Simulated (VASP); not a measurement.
# CaC2 (Immm) in VASP: a series of runs, part 2 of 2

VASP 6.6.1.

## 3. Single point, r2SCAN

Input file POSCAR:

```
CaC2
1.0
    3.8916050263      0.0000000000      0.0000000000
    0.0000000000      5.0171023033      0.0000000000
    0.0000000000      0.0000000000      5.2799226267
Ca C
2 4
Direct
    0.0000000000      0.0000000000      0.0000000000
    0.5000000000      0.5000000000      0.5000000000
    0.0000000000      0.8751630929      0.5000000000
    0.0000000000      0.1248369071      0.5000000000
    0.5000000000      0.3751630929      0.0000000000
    0.5000000000      0.6248369071      0.0000000000
```

Input file INCAR.step1:

```
PREC = Accurate
ENCUT = 910
ISMEAR = 0
SIGMA = 0.02
LREAL = F
LASPH = T
NELM = 120
NBANDS = 27
GGA = PE
ALGO = Normal
EDIFF = 1E-5
LWAVE = T
LCHARG = F
GGA_COMPAT = F
```

Input file INCAR.step2:

```
PREC = Accurate
ENCUT = 910
EDIFF = 1E-6
ISMEAR = 0
SIGMA = 0.02
LREAL = F
LASPH = T
NELM = 120
ALGO = Normal
ISIF = 2
LWAVE = F
LCHARG = T
METAGGA = R2SCAN
LMIXTAU = T
LELF = T
LVHAR = T
NBANDS = 27
ISTART = 1
GGA_COMPAT = F
```

Input file KPOINTS:

```
regular mesh
0
Gamma
  6 6 4
```

Potentials or basis: VASP PAW PBE potentials, release 64 (Ca_sv, C_h).

The run is started by

```bash
> cat potpaw_PBE.64/Ca_sv/POTCAR potpaw_PBE.64/C_h/POTCAR > POTCAR
> cp INCAR.step1 INCAR
> mpirun -np 1 vasp_std > vasp.out
> cp INCAR.step2 INCAR
> mpirun -np 1 vasp_std > vasp.out
```

It took 8.1 min on 1 thread of Intel Xeon 6975P-C (Granite Rapids), shared host; peak memory 0.52 GiB.

The run converged. Its results:

| Item | Value |
| --- | --- |
| Free energy | -54.6774 eV |
| Pressure | -2.8 GPa |
| Largest force | 0.104 eV/Å |
| Band gap on the k mesh | 2.85 eV |

Forces on the atoms (eV/Å):
```
Ca   0.000  0.000  0.000
Ca   0.000  0.000  0.000
C    0.000  0.104  0.000
C    0.000 -0.104  0.000
C    0.000  0.104  0.000
C    0.000 -0.104  0.000
```

Stress tensor (GPa, compression positive):
```
-3.64  0.00  0.00
 0.00 -5.01  0.00
 0.00  0.00  0.27
```

Levels at points of the mesh, in eV from the valence-band top:
```tsv
k point	band 14	band 15	band 16	band 17	band 18	band 19	band 20	band 21	band 22	band 23
(0.00, 0.00, 0.00)	-1.96	-0.81	-0.81	-0.44	-0.19	2.85	4.14	4.91	5.60	6.32
(0.50, 0.00, 0.00)	-2.22	-1.17	-1.17	-0.25	-0.25	4.55	4.55	5.92	5.92	5.99
(0.00, 0.50, 0.00)	-1.36	-0.78	-0.78	0.00	0.00	4.53	4.53	5.85	5.85	6.81
(0.50, 0.50, 0.00)	-1.27	-1.02	-1.02	-0.60	-0.60	3.19	3.19	4.48	4.48	7.51
(0.00, 0.00, 0.50)	-2.44	-0.80	-0.80	-0.60	-0.60	4.79	4.79	5.35	5.35	5.53
(0.50, 0.00, 0.50)	-2.58	-1.14	-1.14	-0.72	-0.72	4.79	4.79	6.83	6.83	7.26
(0.00, 0.50, 0.50)	-1.57	-0.85	-0.85	-0.20	-0.20	5.35	5.35	5.97	5.97	6.75
(0.50, 0.50, 0.50)	-1.76	-1.74	-1.74	-0.50	-0.50	4.34	4.34	5.07	5.07	6.98
```

Caveat: the cutoff is under 1.25 times the usual one of these potentials, so pressure, stress and relaxed cells hold a basis-set (Pulay) error; the PAW data sets were made with another functional, which shifts forces and pressure a little.

## 4. Single point, r2SCAN

Input file POSCAR:

```
CaC2
1.0
   -1.8891286608      2.4354865797      2.6649186790
    1.8891286608     -2.4354865797      2.6649186790
    1.8891286608      2.4354865797     -2.6649186790
Ca C
1 2
Direct
    0.0000000000      0.0000000000      0.0000000000
    0.3718310121      0.5000000000      0.8718310121
    0.6281689879      0.5000000000      0.1281689879
```

Input file INCAR.step1:

```
PREC = Accurate ; ENCUT = 910
ISMEAR = 0 ; SIGMA = 0.05
LREAL = False ; LASPH = True
NELM = 120 ; NBANDS = 16
GGA = PE ; ALGO = Normal
EDIFF = 1E-5 ; LWAVE = True
LCHARG = False ; GGA_COMPAT = False
```

Input file INCAR.step2:

```
PREC = Accurate ; ENCUT = 910
EDIFF = 1E-6 ; ISMEAR = 0
SIGMA = 0.05 ; LREAL = False
LASPH = True ; NELM = 120
ALGO = Normal ; ISIF = 2
LWAVE = False ; LCHARG = True
METAGGA = R2SCAN ; LMIXTAU = True
LELF = True ; LVHAR = True
NBANDS = 16 ; ISTART = 1
GGA_COMPAT = False
```

Input file KPOINTS:

```
Automatic mesh
0
Gamma
  8 8 8
```

The run is started by

```bash
> cat potpaw_PBE.64/Ca_sv/POTCAR potpaw_PBE.64/C_h/POTCAR > POTCAR
> cp INCAR.step1 INCAR
> mpirun -np 1 vasp_std > vasp.out
> cp INCAR.step2 INCAR
> mpirun -np 1 vasp_std > vasp.out
```

Run time: 3.7 min. Hardware: 1 thread of Intel Xeon 6975P-C (Granite Rapids), shared host; peak memory 0.38 GiB.

It converged, with:

```
Free energy            : -27.3769 eV
Pressure               : 0.1 GPa
Largest force          : 0.114 eV/Å
Band gap on the k mesh : 2.77 eV (least direct gap 2.98 eV)
```

Forces on the atoms (eV/Å):
```
Ca   0.000  0.000  0.000
C    0.000  0.114  0.000
C    0.000 -0.114  0.000
```

Stress tensor (GPa, compression positive):
```
 0.25  0.00  0.00
 0.00 -0.18  0.00
 0.00  0.00  0.24
```

Levels at points of the mesh, in eV from the valence-band top:
| k point | band 5 | band 6 | band 7 | band 8 | band 9 | band 10 | band 11 | band 12 | band 13 | band 14 |
| --- | --- | --- | --- | --- | --- | --- | --- | --- | --- | --- |
| (0.00, 0.00, 0.00) | -13.08 | -2.53 | -2.20 | -0.46 | -0.21 | 2.77 | 4.10 | 6.27 | 6.55 | 7.22 |
| (0.50, 0.00, 0.00) | -12.69 | -4.50 | -1.62 | -0.92 | -0.19 | 5.27 | 6.08 | 6.86 | 7.50 | 7.77 |
| (0.00, 0.50, 0.00) | -12.59 | -3.58 | -2.74 | -1.21 | -0.79 | 4.88 | 6.90 | 7.33 | 7.77 | 8.06 |
| (0.50, 0.50, 0.00) | -12.77 | -3.65 | -1.39 | -1.08 | -0.70 | 3.06 | 4.40 | 7.79 | 7.80 | 8.44 |
| (0.50, 0.50, 0.50) | -12.76 | -3.65 | -2.13 | -1.05 | -0.81 | 4.96 | 5.42 | 7.34 | 7.99 | 8.53 |

Caveat: the cutoff is under 1.25 times the usual one of these potentials, so pressure, stress and relaxed cells hold a basis-set (Pulay) error; the PAW data sets were made with another functional, which shifts forces and pressure a little. A k mesh can miss the band edges.

## 5. Single point, r2SCAN

POSCAR is that of step 4.

Input file INCAR.step1:

```
PREC     = Accurate       # precision mode
ENCUT    = 910            # plane-wave cutoff, eV
ISMEAR   = 0              # smearing method
SIGMA    = 0.05           # smearing width, eV
LREAL    = False          # projectors in reciprocal space
LASPH    = True           # aspherical terms in the spheres
NELM     = 120            # most SCF steps
NBANDS   = 16             # bands
GGA      = PE             # functional
ALGO     = Normal         # electronic algorithm
EDIFF    = 1E-5           # SCF threshold, eV
LWAVE    = True           # write WAVECAR
LCHARG   = False          # write CHGCAR
GGA_COMPAT= False
```

Input file INCAR.step2:

```
PREC     = Accurate       # precision mode
ENCUT    = 910            # plane-wave cutoff, eV
EDIFF    = 1E-6           # SCF threshold, eV
ISMEAR   = 0              # smearing method
SIGMA    = 0.05           # smearing width, eV
LREAL    = False          # projectors in reciprocal space
LASPH    = True           # aspherical terms in the spheres
NELM     = 120            # most SCF steps
ALGO     = Normal         # electronic algorithm
ISIF     = 2              # what is computed and relaxed
LWAVE    = False          # write WAVECAR
LCHARG   = False          # write CHGCAR
METAGGA  = R2SCAN         # meta-GGA
LMIXTAU  = True         
NBANDS   = 16             # bands
ISTART   = 1            
GGA_COMPAT= False
```

KPOINTS is that of step 4.

The run is started by

```bash
> cat potpaw_PBE.64/Ca_sv/POTCAR potpaw_PBE.64/C_h/POTCAR > POTCAR
> cp INCAR.step1 INCAR
> mpirun -np 1 vasp_std > vasp.out
> cp INCAR.step2 INCAR
> mpirun -np 1 vasp_std > vasp.out
```

Wall time 7.8 min (1 thread of Intel Xeon Platinum 8259CL at 2.50GHz (Skylake/Cascade Lake), shared host); peak memory 0.38 GiB.

Results (log left out):

```yaml
Free_energy: -27.3769 eV
Pressure: 0.1 GPa
Largest_force: 0.114 eV/Å
Band_gap_on_the_k_mesh: 2.77 eV (least direct gap 2.98 eV)
```

Forces in eV/Å, atoms in the order of the input:
```
Ca   0.000  0.000  0.000
C    0.000  0.114  0.000
C    0.000 -0.114  0.000
```

Stress tensor (GPa, compression positive):
```
 0.25  0.00  0.00
 0.00 -0.18  0.00
 0.00  0.00  0.24
```

Levels at points of the mesh, in eV from the valence-band top:
| k point | band 6 | band 7 | band 8 | band 9 | band 10 | band 11 | band 12 | band 13 |
| --- | --- | --- | --- | --- | --- | --- | --- | --- |
| (0.00, 0.00, 0.00) | -2.53 | -2.20 | -0.46 | -0.21 | 2.77 | 4.10 | 6.27 | 6.55 |
| (0.50, 0.00, 0.00) | -4.50 | -1.62 | -0.92 | -0.19 | 5.27 | 6.08 | 6.86 | 7.50 |
| (0.00, 0.50, 0.00) | -3.58 | -2.74 | -1.21 | -0.79 | 4.88 | 6.90 | 7.33 | 7.77 |
| (0.50, 0.50, 0.00) | -3.65 | -1.39 | -1.08 | -0.70 | 3.06 | 4.40 | 7.79 | 7.80 |
| (0.50, 0.50, 0.50) | -3.65 | -2.13 | -1.05 | -0.81 | 4.96 | 5.42 | 7.34 | 7.99 |

Caveat: the cutoff is under 1.25 times the usual one of these potentials, so pressure, stress and relaxed cells hold a basis-set (Pulay) error; the PAW data sets were made with another functional, which shifts forces and pressure a little. A k mesh can miss the band edges.

## 6. The runs side by side

| cell | k mesh | smearing | gap on the mesh (eV) | pressure (GPa) | largest force (eV/Å) |
| --- | --- | --- | --- | --- | --- |
| a = 4.076 Å, angles 124.8, 106.6, 98.3°, 3 atoms, atomic positions A | 6 × 6 × 6 | gaussian 0.1 eV | 2.82 | 0.1 | 0.09 |
| a = 3.892, b = 5.017, c = 5.280 Å, 6 atoms, atomic positions B | 6 × 6 × 4 | gaussian 0.02 eV | 2.85 | -2.8 | 0.10 |
| a = 4.075 Å, angles 124.8, 106.6, 98.3°, 3 atoms, atomic positions A | 8 × 8 × 8 | gaussian 0.05 eV | 2.77 | 0.1 | 0.11 |

Alike in all rows: task single point; level r2SCAN; potentials or basis VASP PAW PBE potentials, release 64 (Ca_sv, C_h); no spin polarisation; cutoff (eV) 910.

Caveats: the cutoff is under 1.25 times the usual one of these potentials, so pressure, stress and relaxed cells hold a basis-set (Pulay) error; the PAW data sets were made with another functional, which shifts forces and pressure a little.

Total energies depend on the potentials used, so only differences within one code and one set of settings carry meaning.
